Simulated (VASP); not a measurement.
# GaN: NMR shieldings, part 2 of 5

Wanted: the shieldings and field gradients at the nuclei of GaN. The cell is of the zinc-blende type, one of the forms listed for this formula. The start is a computed cell from the Materials Project.

VASP 6.6.1, plane waves and PAW; the level of theory is named at each step.

So far. Step 2 (Ground state): The cell has a gap of 1.72 eV on this mesh and a pressure of +5.0 GPa, which holds the misfit of the given cell and coordinates with this functional, and any error of cutoff, mesh and data sets. Spin-orbit coupling is left out, which can shift or reorder these edges.

### Step 3. Shielding tensors

This step: chemical shifts by linear response (GIPAW), PBE; plane waves and PAW (Ga_d, N) (VASP 6.6.1).

LCHIMAG computes the induced currents by linear response. It needs tightly converged orbitals and a cutoff well above the default; LEFG adds the field gradients at no cost.

Input file INCAR:

```
SYSTEM = GaN
PREC = Accurate
ENCUT = 560
EDIFF = 1E-09
NELM = 100
ISMEAR = 0
SIGMA = 0.01
LREAL = .FALSE.
ALGO = Normal
GGA = PE
NBANDS = 15
LWAVE = .FALSE.
LCHARG = .FALSE.
KPAR = 2
LCHIMAG = .TRUE.
LEFG = .TRUE.
DQ = 0.001
ICHIBARE = 1
LNMR_SYM_RED = .TRUE.
```

Input file POSCAR:

```
GaN
1.0
    0.0000000000      2.2535006075      2.2535006075
    2.2535006075      0.0000000000      2.2535006075
    2.2535006075      2.2535006075      0.0000000000
Ga N
1 1
Direct
    0.0000000000      0.0000000000      0.0000000000
    0.2500000000      0.2500000000      0.2500000000
```

Input file KPOINTS:

```
Automatic mesh
0
Gamma
16 16 16
0 0 0
```

The projector-augmented-wave data sets are Ga_d and N (PBE family, release 64).

Started as:

```console
$ mpirun -np 2 vasp_std
```

What it wrote:

```text
[... set-up lines as in an earlier step ...]
 entering main loop
       N       E                     dE             d eps       ncg     rms          rms(c)
DAV:   1     0.854633144661E+02    0.85463E+02   -0.98969E+03  4882   0.225E+03
DAV:   2    -0.791488705933E+01   -0.93378E+02   -0.87013E+02  5037   0.347E+02
DAV:   3    -0.140648544546E+02   -0.61500E+01   -0.61218E+01  4861   0.778E+01
DAV:   4    -0.141429341829E+02   -0.78080E-01   -0.78064E-01  5564   0.937E+00
DAV:   5    -0.141440475800E+02   -0.11134E-02   -0.11134E-02  5197   0.100E+00    0.771E+00
DAV:   6    -0.121377464507E+02    0.20063E+01   -0.51743E+00  6561   0.425E+01    0.267E+00
DAV:   7    -0.121476896148E+02   -0.99432E-02   -0.32912E-01  4833   0.704E+00    0.175E+00
DAV:   8    -0.121439882737E+02    0.37013E-02   -0.59591E-02  4840   0.359E+00    0.779E-01
DAV:   9    -0.121396857066E+02    0.43026E-02   -0.16173E-02  6587   0.304E+00    0.195E-01
DAV:  10    -0.121400040056E+02   -0.31830E-03   -0.16009E-03  5140   0.614E-01    0.908E-02
DAV:  11    -0.121399264094E+02    0.77596E-04   -0.27911E-04  6482   0.274E-01    0.951E-03
DAV:  12    -0.121399325383E+02   -0.61289E-05   -0.28057E-05  5061   0.626E-02    0.903E-03
DAV:  13    -0.121399323850E+02    0.15327E-06   -0.12253E-06  5632   0.122E-02    0.245E-03
DAV:  14    -0.121399323227E+02    0.62365E-07   -0.57995E-08  5606   0.255E-03    0.432E-04
DAV:  15    -0.121399323139E+02    0.87848E-08   -0.40108E-09  5450   0.584E-04    0.372E-04
DAV:  16    -0.121399323217E+02   -0.78489E-08   -0.12270E-10  3393   0.266E-04    0.534E-05
DAV:  17    -0.121399323233E+02   -0.15580E-08   -0.44580E-11  2896   0.733E-05    0.102E-05
DAV:  18    -0.121399323237E+02   -0.46020E-09   -0.12414E-11  2770   0.407E-05
ion   1
     0.0000000     0.0000000    -0.0000000    -0.0000000    -0.0000000    -0.0000000
     0.0000481     0.0000000    -0.0000000    -0.0000000    -0.0000000    -0.0000000
     0.0000628     0.0000000    -0.0000000    -0.0000000    -0.0000000    -0.0000000
     0.0000820     0.0000000    -0.0000000    -0.0000000    -0.0000000    -0.0000000
     0.0001070     0.0000000    -0.0000000    -0.0000000    -0.0000000    -0.0000000

     0.0000000     0.0000000    -0.0000000    -0.0000000    -0.0000000    -0.0000000
     0.0000481     0.0000000    -0.0000000    -0.0000000    -0.0000000    -0.0000000
     0.0000628     0.0000000    -0.0000000    -0.0000000    -0.0000000    -0.0000000
     0.0000820     0.0000000    -0.0000000    -0.0000000    -0.0000000    -0.0000000
     0.0001070     0.0000000    -0.0000000    -0.0000000    -0.0000000    -0.0000000

ion   2
     0.0000000    -0.0000000     0.0000000    -0.0000000     0.0000000     0.0000000
     0.0000281    -0.0000000     0.0000000    -0.0000000     0.0000000     0.0000000
     0.0000381    -0.0000000     0.0000000    -0.0000000     0.0000000     0.0000000
     0.0000517    -0.0000000     0.0000000    -0.0000000     0.0000000     0.0000000
     0.0000701    -0.0000000     0.0000000    -0.0000000     0.0000000     0.0000000

     0.0000000    -0.0000000     0.0000000    -0.0000000     0.0000000     0.0000000
     0.0000281    -0.0000000     0.0000000    -0.0000000     0.0000000     0.0000000
     0.0000381    -0.0000000     0.0000000    -0.0000000     0.0000000     0.0000000
     0.0000517    -0.0000000     0.0000000    -0.0000000     0.0000000     0.0000000
     0.0000701    -0.0000000     0.0000000    -0.0000000     0.0000000     0.0000000

   1 F= -.12139932E+02 E0= -.12139932E+02  d E =-.324149E-95
DAV:   1    -0.838444787963E+02   -0.83844E+02    0.00000E+00     0   0.000E+00
DAV:   2    -0.838444787963E+02    0.00000E+00    0.00000E+00     0   0.000E+00
BDIR= 1  IDIR= 2  IQ= -1
DAV:   1    -0.167683882668E+03   -0.16768E+03   -0.13775E-02  6003   0.994E-01
DAV:   2    -0.167683940226E+03   -0.57558E-04   -0.57558E-04  4413   0.220E-01
DAV:   3    -0.167683941145E+03   -0.91904E-06   -0.91901E-06  7047   0.255E-02
DAV:   4    -0.167683941146E+03   -0.13971E-08   -0.14090E-08  4833   0.947E-04
DAV:   5    -0.167683941146E+03   -0.11738E-10   -0.15429E-10  4959   0.986E-05
       N       E                     dE             d eps       ncg     rms
RMM:   1    -0.289144494614E+02   -0.28914E+02   -0.22007E+02  5314   0.189E+02
RMM:   2    -0.374396943689E+02   -0.85252E+01   -0.33488E+01  8999   0.310E+01
RMM:   3    -0.388158397002E+02   -0.13761E+01   -0.65027E+00  9235   0.880E+00
RMM:   4    -0.389450186867E+02   -0.12918E+00   -0.34013E-01  9153   0.196E+00
RMM:   5    -0.389569350460E+02   -0.11916E-01   -0.47105E-02  9374   0.655E-01
RMM:   6    -0.389584784312E+02   -0.15434E-02   -0.41520E-03  9252   0.181E-01
RMM:   7    -0.389586274501E+02   -0.14902E-03   -0.61787E-04  9428   0.601E-02
RMM:   8    -0.389586436638E+02   -0.16214E-04   -0.38002E-05  9227   0.173E-02
RMM:   9    -0.389586453141E+02   -0.16503E-05   -0.66123E-06  9344   0.591E-03
RMM:  10    -0.389586455366E+02   -0.22253E-06   -0.54719E-07  8917   0.199E-03
RMM:  11    -0.389586455667E+02   -0.30067E-07   -0.12604E-07  8217   0.706E-04
RMM:  12    -0.389586455704E+02   -0.37720E-08   -0.75488E-09  7262   0.258E-04
RMM:  13    -0.389586455709E+02   -0.48480E-09   -0.18597E-09  6537   0.110E-04
BDIR= 1  IDIR= 2  IQ=  0
DAV:   1    -0.167688965217E+03   -0.16769E+03   -0.35782E-12  2651   0.209E-05
DAV:   2    -0.167688965217E+03    0.18588E-10   -0.58507E-13  2581   0.862E-06
       N       E                     dE             d eps       ncg     rms
RMM:   1    -0.289216748041E+02   -0.28922E+02   -0.22007E+02  5310   0.189E+02
RMM:   2    -0.374611578033E+02   -0.85395E+01   -0.33533E+01  8906   0.310E+01
RMM:   3    -0.388478046876E+02   -0.13866E+01   -0.65448E+00  9212   0.880E+00
RMM:   4    -0.389791624902E+02   -0.13136E+00   -0.35152E-01  9165   0.197E+00
RMM:   5    -0.389913330780E+02   -0.12171E-01   -0.47575E-02  9279   0.651E-01
RMM:   6    -0.389929619644E+02   -0.16289E-02   -0.46292E-03  9176   0.180E-01
RMM:   7    -0.389931212932E+02   -0.15933E-03   -0.63580E-04  9326   0.598E-02
RMM:   8    -0.389931386383E+02   -0.17345E-04   -0.46993E-05  9003   0.172E-02
RMM:   9    -0.389931404504E+02   -0.18121E-05   -0.63407E-06  8989   0.583E-03
RMM:  10    -0.389931406838E+02   -0.23345E-06   -0.57091E-07  8540   0.198E-03
RMM:  11    -0.389931407156E+02   -0.31751E-07   -0.13451E-07  7926   0.709E-04
RMM:  12    -0.389931407199E+02   -0.42758E-08   -0.97893E-09  7085   0.261E-04
RMM:  13    -0.389931407205E+02   -0.62806E-09   -0.24721E-09  6375   0.112E-04
BDIR= 1  IDIR= 2  IQ=  1
DAV:   1    -0.167694180930E+03   -0.16769E+03   -0.13769E-02  6027   0.994E-01
DAV:   2    -0.167694238143E+03   -0.57212E-04   -0.57212E-04  4406   0.219E-01
[...]
BDIR= 3  IDIR= 1  IQ=  0
DAV:   1    -0.167688965217E+03   -0.16769E+03   -0.35593E-12  2651   0.209E-05
DAV:   2    -0.167688965217E+03   -0.15831E-10   -0.55486E-13  2581   0.862E-06
       N       E                     dE             d eps       ncg     rms
RMM:   1    -0.311613375921E+02   -0.31161E+02   -0.28467E+02  5559   0.202E+02
RMM:   2    -0.457680083872E+02   -0.14607E+02   -0.68807E+01  9108   0.347E+01
RMM:   3    -0.482218185393E+02   -0.24538E+01   -0.96382E+00  9178   0.970E+00
RMM:   4    -0.484204238158E+02   -0.19861E+00   -0.56462E-01  9210   0.250E+00
RMM:   5    -0.484409481977E+02   -0.20524E-01   -0.73389E-02  9283   0.795E-01
RMM:   6    -0.484435664606E+02   -0.26183E-02   -0.76059E-03  9239   0.229E-01
RMM:   7    -0.484438798738E+02   -0.31341E-03   -0.99684E-04  9335   0.742E-02
RMM:   8    -0.484439167370E+02   -0.36863E-04   -0.10238E-04  9238   0.235E-02
RMM:   9    -0.484439208452E+02   -0.41082E-05   -0.18213E-05  9220   0.809E-03
RMM:  10    -0.484439213072E+02   -0.46203E-06   -0.98317E-07  8959   0.265E-03
RMM:  11    -0.484439213556E+02   -0.48370E-07   -0.17626E-07  8430   0.956E-04
RMM:  12    -0.484439213606E+02   -0.50448E-08   -0.10374E-08  7732   0.348E-04
RMM:  13    -0.484439213612E+02   -0.56882E-09   -0.24859E-09  6900   0.142E-04
BDIR= 3  IDIR= 1  IQ=  1
DAV:   1    -0.167704855620E+03   -0.16770E+03   -0.13281E-02  6160   0.996E-01
DAV:   2    -0.167704908778E+03   -0.53158E-04   -0.53158E-04  4637   0.214E-01
DAV:   3    -0.167704909454E+03   -0.67579E-06   -0.67577E-06  6976   0.225E-02
DAV:   4    -0.167704909455E+03   -0.16350E-08   -0.16642E-08  4840   0.108E-03
DAV:   5    -0.167704909455E+03   -0.18474E-10   -0.22199E-10  5045   0.127E-04
       N       E                     dE             d eps       ncg     rms
RMM:   1    -0.311668852440E+02   -0.31167E+02   -0.28457E+02  5560   0.202E+02
RMM:   2    -0.457754579755E+02   -0.14609E+02   -0.68806E+01  9133   0.348E+01
RMM:   3    -0.482257564738E+02   -0.24503E+01   -0.96161E+00  9218   0.972E+00
RMM:   4    -0.484249455444E+02   -0.19919E+00   -0.55978E-01  9244   0.250E+00
RMM:   5    -0.484452052715E+02   -0.20260E-01   -0.72042E-02  9342   0.795E-01
RMM:   6    -0.484477474202E+02   -0.25421E-02   -0.71792E-03  9275   0.228E-01
RMM:   7    -0.484480449384E+02   -0.29752E-03   -0.94527E-04  9383   0.739E-02
RMM:   8    -0.484480793346E+02   -0.34396E-04   -0.91667E-05  9310   0.233E-02
RMM:   9    -0.484480830422E+02   -0.37076E-05   -0.16929E-05  9345   0.801E-03
RMM:  10    -0.484480834780E+02   -0.43582E-06   -0.94250E-07  9132   0.263E-03
RMM:  11    -0.484480835240E+02   -0.46044E-07   -0.16110E-07  8637   0.954E-04
RMM:  12    -0.484480835290E+02   -0.49340E-08   -0.10061E-08  7896   0.346E-04
RMM:  13    -0.484480835295E+02   -0.55199E-09   -0.24541E-09  7029   0.141E-04
BDIR= 3  IDIR= 2  IQ= -1
DAV:   1    -0.167683882668E+03   -0.16768E+03   -0.13775E-02  6003   0.994E-01
DAV:   2    -0.167683940226E+03   -0.57558E-04   -0.57558E-04  4413   0.220E-01
DAV:   3    -0.167683941145E+03   -0.91903E-06   -0.91901E-06  7047   0.255E-02
DAV:   4    -0.167683941146E+03   -0.13735E-08   -0.14090E-08  4833   0.947E-04
DAV:   5    -0.167683941146E+03   -0.21544E-10   -0.15409E-10  4959   0.986E-05
       N       E                     dE             d eps       ncg     rms
RMM:   1    -0.307977946248E+02   -0.30798E+02   -0.27075E+02  5130   0.205E+02
RMM:   2    -0.451235715226E+02   -0.14326E+02   -0.66754E+01  9085   0.347E+01
RMM:   3    -0.472736130564E+02   -0.21500E+01   -0.87056E+00  9197   0.961E+00
RMM:   4    -0.474688416542E+02   -0.19523E+00   -0.53445E-01  9186   0.245E+00
RMM:   5    -0.474884714456E+02   -0.19630E-01   -0.68951E-02  9307   0.770E-01
RMM:   6    -0.474908152664E+02   -0.23438E-02   -0.69784E-03  9267   0.224E-01
RMM:   7    -0.474910831197E+02   -0.26785E-03   -0.81390E-04  9355   0.699E-02
RMM:   8    -0.474911117897E+02   -0.28670E-04   -0.84837E-05  9295   0.216E-02
RMM:   9    -0.474911148353E+02   -0.30456E-05   -0.99939E-06  9286   0.724E-03
RMM:  10    -0.474911152091E+02   -0.37373E-06   -0.98758E-07  9096   0.250E-03
RMM:  11    -0.474911152573E+02   -0.48277E-07   -0.16536E-07  8592   0.908E-04
RMM:  12    -0.474911152625E+02   -0.51466E-08   -0.10179E-08  7856   0.331E-04
RMM:  13    -0.474911152631E+02   -0.58299E-09   -0.24962E-09  7054   0.136E-04
BDIR= 3  IDIR= 2  IQ=  0
DAV:   1    -0.167688965217E+03   -0.16769E+03   -0.35352E-12  2651   0.209E-05
DAV:   2    -0.167688965217E+03    0.54285E-11   -0.63398E-13  2581   0.862E-06
       N       E                     dE             d eps       ncg     rms
RMM:   1    -0.307739088775E+02   -0.30774E+02   -0.27086E+02  5130   0.205E+02
RMM:   2    -0.450423080054E+02   -0.14268E+02   -0.66369E+01  9054   0.347E+01
RMM:   3    -0.471824001032E+02   -0.21401E+01   -0.86837E+00  9158   0.961E+00
RMM:   4    -0.473804352001E+02   -0.19804E+00   -0.54974E-01  9166   0.244E+00
RMM:   5    -0.474003819886E+02   -0.19947E-01   -0.69221E-02  9248   0.769E-01
RMM:   6    -0.474027551377E+02   -0.23731E-02   -0.72336E-03  9213   0.225E-01
RMM:   7    -0.474030334406E+02   -0.27830E-03   -0.85549E-04  9287   0.704E-02
RMM:   8    -0.474030643582E+02   -0.30918E-04   -0.91476E-05  9197   0.218E-02
RMM:   9    -0.474030677540E+02   -0.33958E-05   -0.11523E-05  9124   0.734E-03
RMM:  10    -0.474030681764E+02   -0.42238E-06   -0.11792E-06  8896   0.253E-03
RMM:  11    -0.474030682276E+02   -0.51183E-07   -0.16464E-07  8377   0.908E-04
RMM:  12    -0.474030682328E+02   -0.52025E-08   -0.10517E-08  7712   0.333E-04
RMM:  13    -0.474030682334E+02   -0.59968E-09   -0.25510E-09  6882   0.137E-04
BDIR= 3  IDIR= 2  IQ=  1
DAV:   1    -0.167694180930E+03   -0.16769E+03   -0.13769E-02  6027   0.994E-01
DAV:   2    -0.167694238143E+03   -0.57212E-04   -0.57212E-04  4406   0.219E-01
DAV:   3    -0.167694239029E+03   -0.88686E-06   -0.88684E-06  7054   0.251E-02
DAV:   4    -0.167694239031E+03   -0.13302E-08   -0.13563E-08  4826   0.929E-04
DAV:   5    -0.167694239031E+03   -0.21203E-10   -0.14455E-10  4980   0.966E-05
       N       E                     dE             d eps       ncg     rms
RMM:   1    -0.307493383376E+02   -0.30749E+02   -0.27096E+02  5128   0.205E+02
RMM:   2    -0.449678426885E+02   -0.14219E+02   -0.66065E+01  9086   0.347E+01
RMM:   3    -0.470929583742E+02   -0.21251E+01   -0.86130E+00  9189   0.960E+00
RMM:   4    -0.472915688951E+02   -0.19861E+00   -0.55491E-01  9188   0.244E+00
RMM:   5    -0.473117157904E+02   -0.20147E-01   -0.69245E-02  9312   0.769E-01
RMM:   6    -0.473140944095E+02   -0.23786E-02   -0.73326E-03  9270   0.224E-01
RMM:   7    -0.473143605822E+02   -0.26617E-03   -0.75882E-04  9358   0.695E-02
RMM:   8    -0.473143906127E+02   -0.30030E-04   -0.93306E-05  9307   0.218E-02
RMM:   9    -0.473143940891E+02   -0.34764E-05   -0.11767E-05  9289   0.734E-03
RMM:  10    -0.473143945275E+02   -0.43835E-06   -0.12348E-06  9102   0.254E-03
RMM:  11    -0.473143945801E+02   -0.52600E-07   -0.16589E-07  8580   0.905E-04
RMM:  12    -0.473143945853E+02   -0.52772E-08   -0.11224E-08  7853   0.332E-04
RMM:  13    -0.473143945859E+02   -0.55142E-09   -0.23470E-09  7043   0.135E-04
       N       E                     dE             d eps       ncg     rms
RLQ:   1    -0.253237737819E+01   -0.25324E+01   -0.53657E+01  6234   0.835E+01
RLQ:   2    -0.258418392012E+01   -0.51807E-01   -0.26310E-01  8498   0.315E+00
RLQ:   3    -0.259417656496E+01   -0.99926E-02   -0.30001E-02  8522   0.762E-01
RLQ:   4    -0.259521849036E+01   -0.10419E-02   -0.30663E-03  8536   0.223E-01
RLQ:   5    -0.259532258561E+01   -0.10410E-03   -0.31114E-04  8589   0.748E-02
RLQ:   6    -0.259533507724E+01   -0.12492E-04   -0.56476E-05  8610   0.268E-02
RLQ:   7    -0.259533657030E+01   -0.14931E-05   -0.36216E-06  8521   0.913E-03
RLQ:   8    -0.259533669969E+01   -0.12939E-06   -0.57619E-07  7973   0.339E-03
RLQ:   9    -0.259533671681E+01   -0.17125E-07   -0.50221E-08  7073   0.121E-03
RLQ:  10    -0.259533671864E+01   -0.18291E-08   -0.92574E-09  6381   0.485E-04
RLQ:  11    -0.259533671898E+01   -0.33805E-09   -0.11151E-09  5557   0.198E-04
```

Run time: 23 min. Hardware: 2 MPI ranks of AMD EPYC 7R43, shared host; peak memory 0.81 GiB.

Parts of OUTCAR (step 3):

```text
The static configuration has the point symmetry T_d .

 Found    145 irreducible k-points:

   k-points           NKPTS =    145   k-points in BZ     NKDIM =    145   number of bands    NBANDS=     15

   dimension x,y,z NGX =    28 NGY =   28 NGZ =   28
   dimension x,y,z NGXF=    56 NGYF=   56 NGZF=   56

   ENCUT  =  560.0 eV  41.16 Ry    6.42 a.u.   6.15  6.15  6.15*2*pi/ulx,y,z

   NELECT =      18.0000    total number of electrons

  Total        0.7123713      0.7123713      0.7123713      0.0000000      0.0000000      0.0000000
  in kB       49.8670839     49.8670839     49.8670839      0.0000000      0.0000000      0.0000000
  external PRESSURE =      49.8670839 kB  Pullay stress =       0.0000000 kB

  energy-cutoff  :      560.00
  volume of cell :       22.89
      direct lattice vectors                 reciprocal lattice vectors
     0.000000000  2.253500607  2.253500607    -0.221877020  0.221877020  0.221877020
     2.253500607  0.000000000  2.253500607     0.221877020 -0.221877020  0.221877020
     2.253500607  2.253500607  0.000000000     0.221877020  0.221877020 -0.221877020

 POSITION                                       TOTAL-FORCE (eV/Angst)
 -----------------------------------------------------------------------------------
      0.00000      0.00000      0.00000         0.000000      0.000000      0.000000
      1.12675      1.12675      1.12675        -0.000000     -0.000000     -0.000000
 -----------------------------------------------------------------------------------
    total drift:                                0.000000      0.000000      0.000001

 Electric field gradients after diagonalization (V/A^2)
 (convention: |V_zz| > |V_xx| > |V_yy|)
----------------------------------------------------------------------
 ion       V_xx      V_yy      V_zz     asymmetry (V_yy - V_xx)/ V_zz
----------------------------------------------------------------------
   1       0.000     0.000    -0.000       0.000
   2      -0.001    -0.001     0.001       0.000
----------------------------------------------------------------------

  ORBITAL MAGNETIC SUSCEPTIBILITY, excluding core contribution
 -------------------------------------------------------------
  Approximate magnetic susceptibility, pGv (10^-6 cm^3/mole)
     1        -16.513112         -0.000000          0.000000
     2         -0.000000        -16.513112         -0.000000
     3          0.000000          0.000000        -16.513112
 -------------------------------------------------------------
  Approximate magnetic susceptibility, vGv (10^-6 cm^3/mole)
     1        -15.528305         -0.000000          0.000000
     2          0.000000        -15.528305          0.000000
     3          0.000000          0.000000        -15.528305

  CSA tensor (J. Mason, Solid State Nucl. Magn. Reson. 2, 285 (1993))
  for chemical shielding  (including the isotropic core contribution)

  BDIR labels direction of applied magnetic field (i.e. B0)
  For BDIR==1, B0 along x-axis, etc.
  Induced field listed along cartesian directions for each BDIR
 ------------------------------------------------------------------------------------------
                 EXCLUDING G=0 CONTRIBUTION              INCLUDING G=0 CONTRIBUTION
 ------------------------------------------------------------------------------------------
  ion  BDIR            X           Y           Z                X           Y           Z
          (   iso_shield        span        skew ) (   iso_shield        span        skew )
 ------------------------------------------------------------------------------------------
    1     1    1343.8298      0.0000      0.0000        1356.1571      0.0000      0.0000
          2      -0.0000   1343.8298      0.0000          -0.0000   1356.1571      0.0000
          3       0.0000      0.0000   1343.8298           0.0000      0.0000   1356.1571
          (    1343.8298      0.0000      0.0000 ) (    1356.1571      0.0000      0.0000 )

    2     1     109.0076     -0.0000      0.0000         121.3349     -0.0000      0.0000
          2       0.0000    109.0076      0.0000           0.0000    121.3349      0.0000
          3      -0.0000      0.0000    109.0076          -0.0000      0.0000    121.3349
          (     109.0076      0.0000      0.0000 ) (     121.3349      0.0000      0.0000 )
 ------------------------------------------------------------------------------------------

[... 3 parts as in an earlier step ...]

[... 2 further parts left out ...]
```

Numbers from this step:

- Fermi energy: 5.424 eV
- pressure: 4.987 GPa

Valence and core; the G = 0 term is that of a spherical sample. NMR shielding, by row:

```csv
atom,isotropic shielding (ppm),span (ppm),skew,isotropic shielding without the G = 0 term (ppm)
Ga1,1356,0,-,1344
N2,121.3,0,-,109
```

Electric field gradients, by row:

```csv
atom,Vxx (V/Å²),Vyy (V/Å²),Vzz (V/Å²),asymmetry
Ga1,0,0,0,-
N2,-0.001,-0.001,0.001,-
```

(Continued in part 3 of 5.)

[Lines on the potential files, build, host, timing and source positions are cut from VASP's logs without a mark.]

[Logs are printed without paths, hosts, clocks, repeated set-up lines and the standing remarks that a program may print on its own settings, such as how far it seeks lower states.]

[Hosts, paths, dates, database ids (printed as entryN), source tags and the programs' standing remarks are cut or masked in the printed files.]
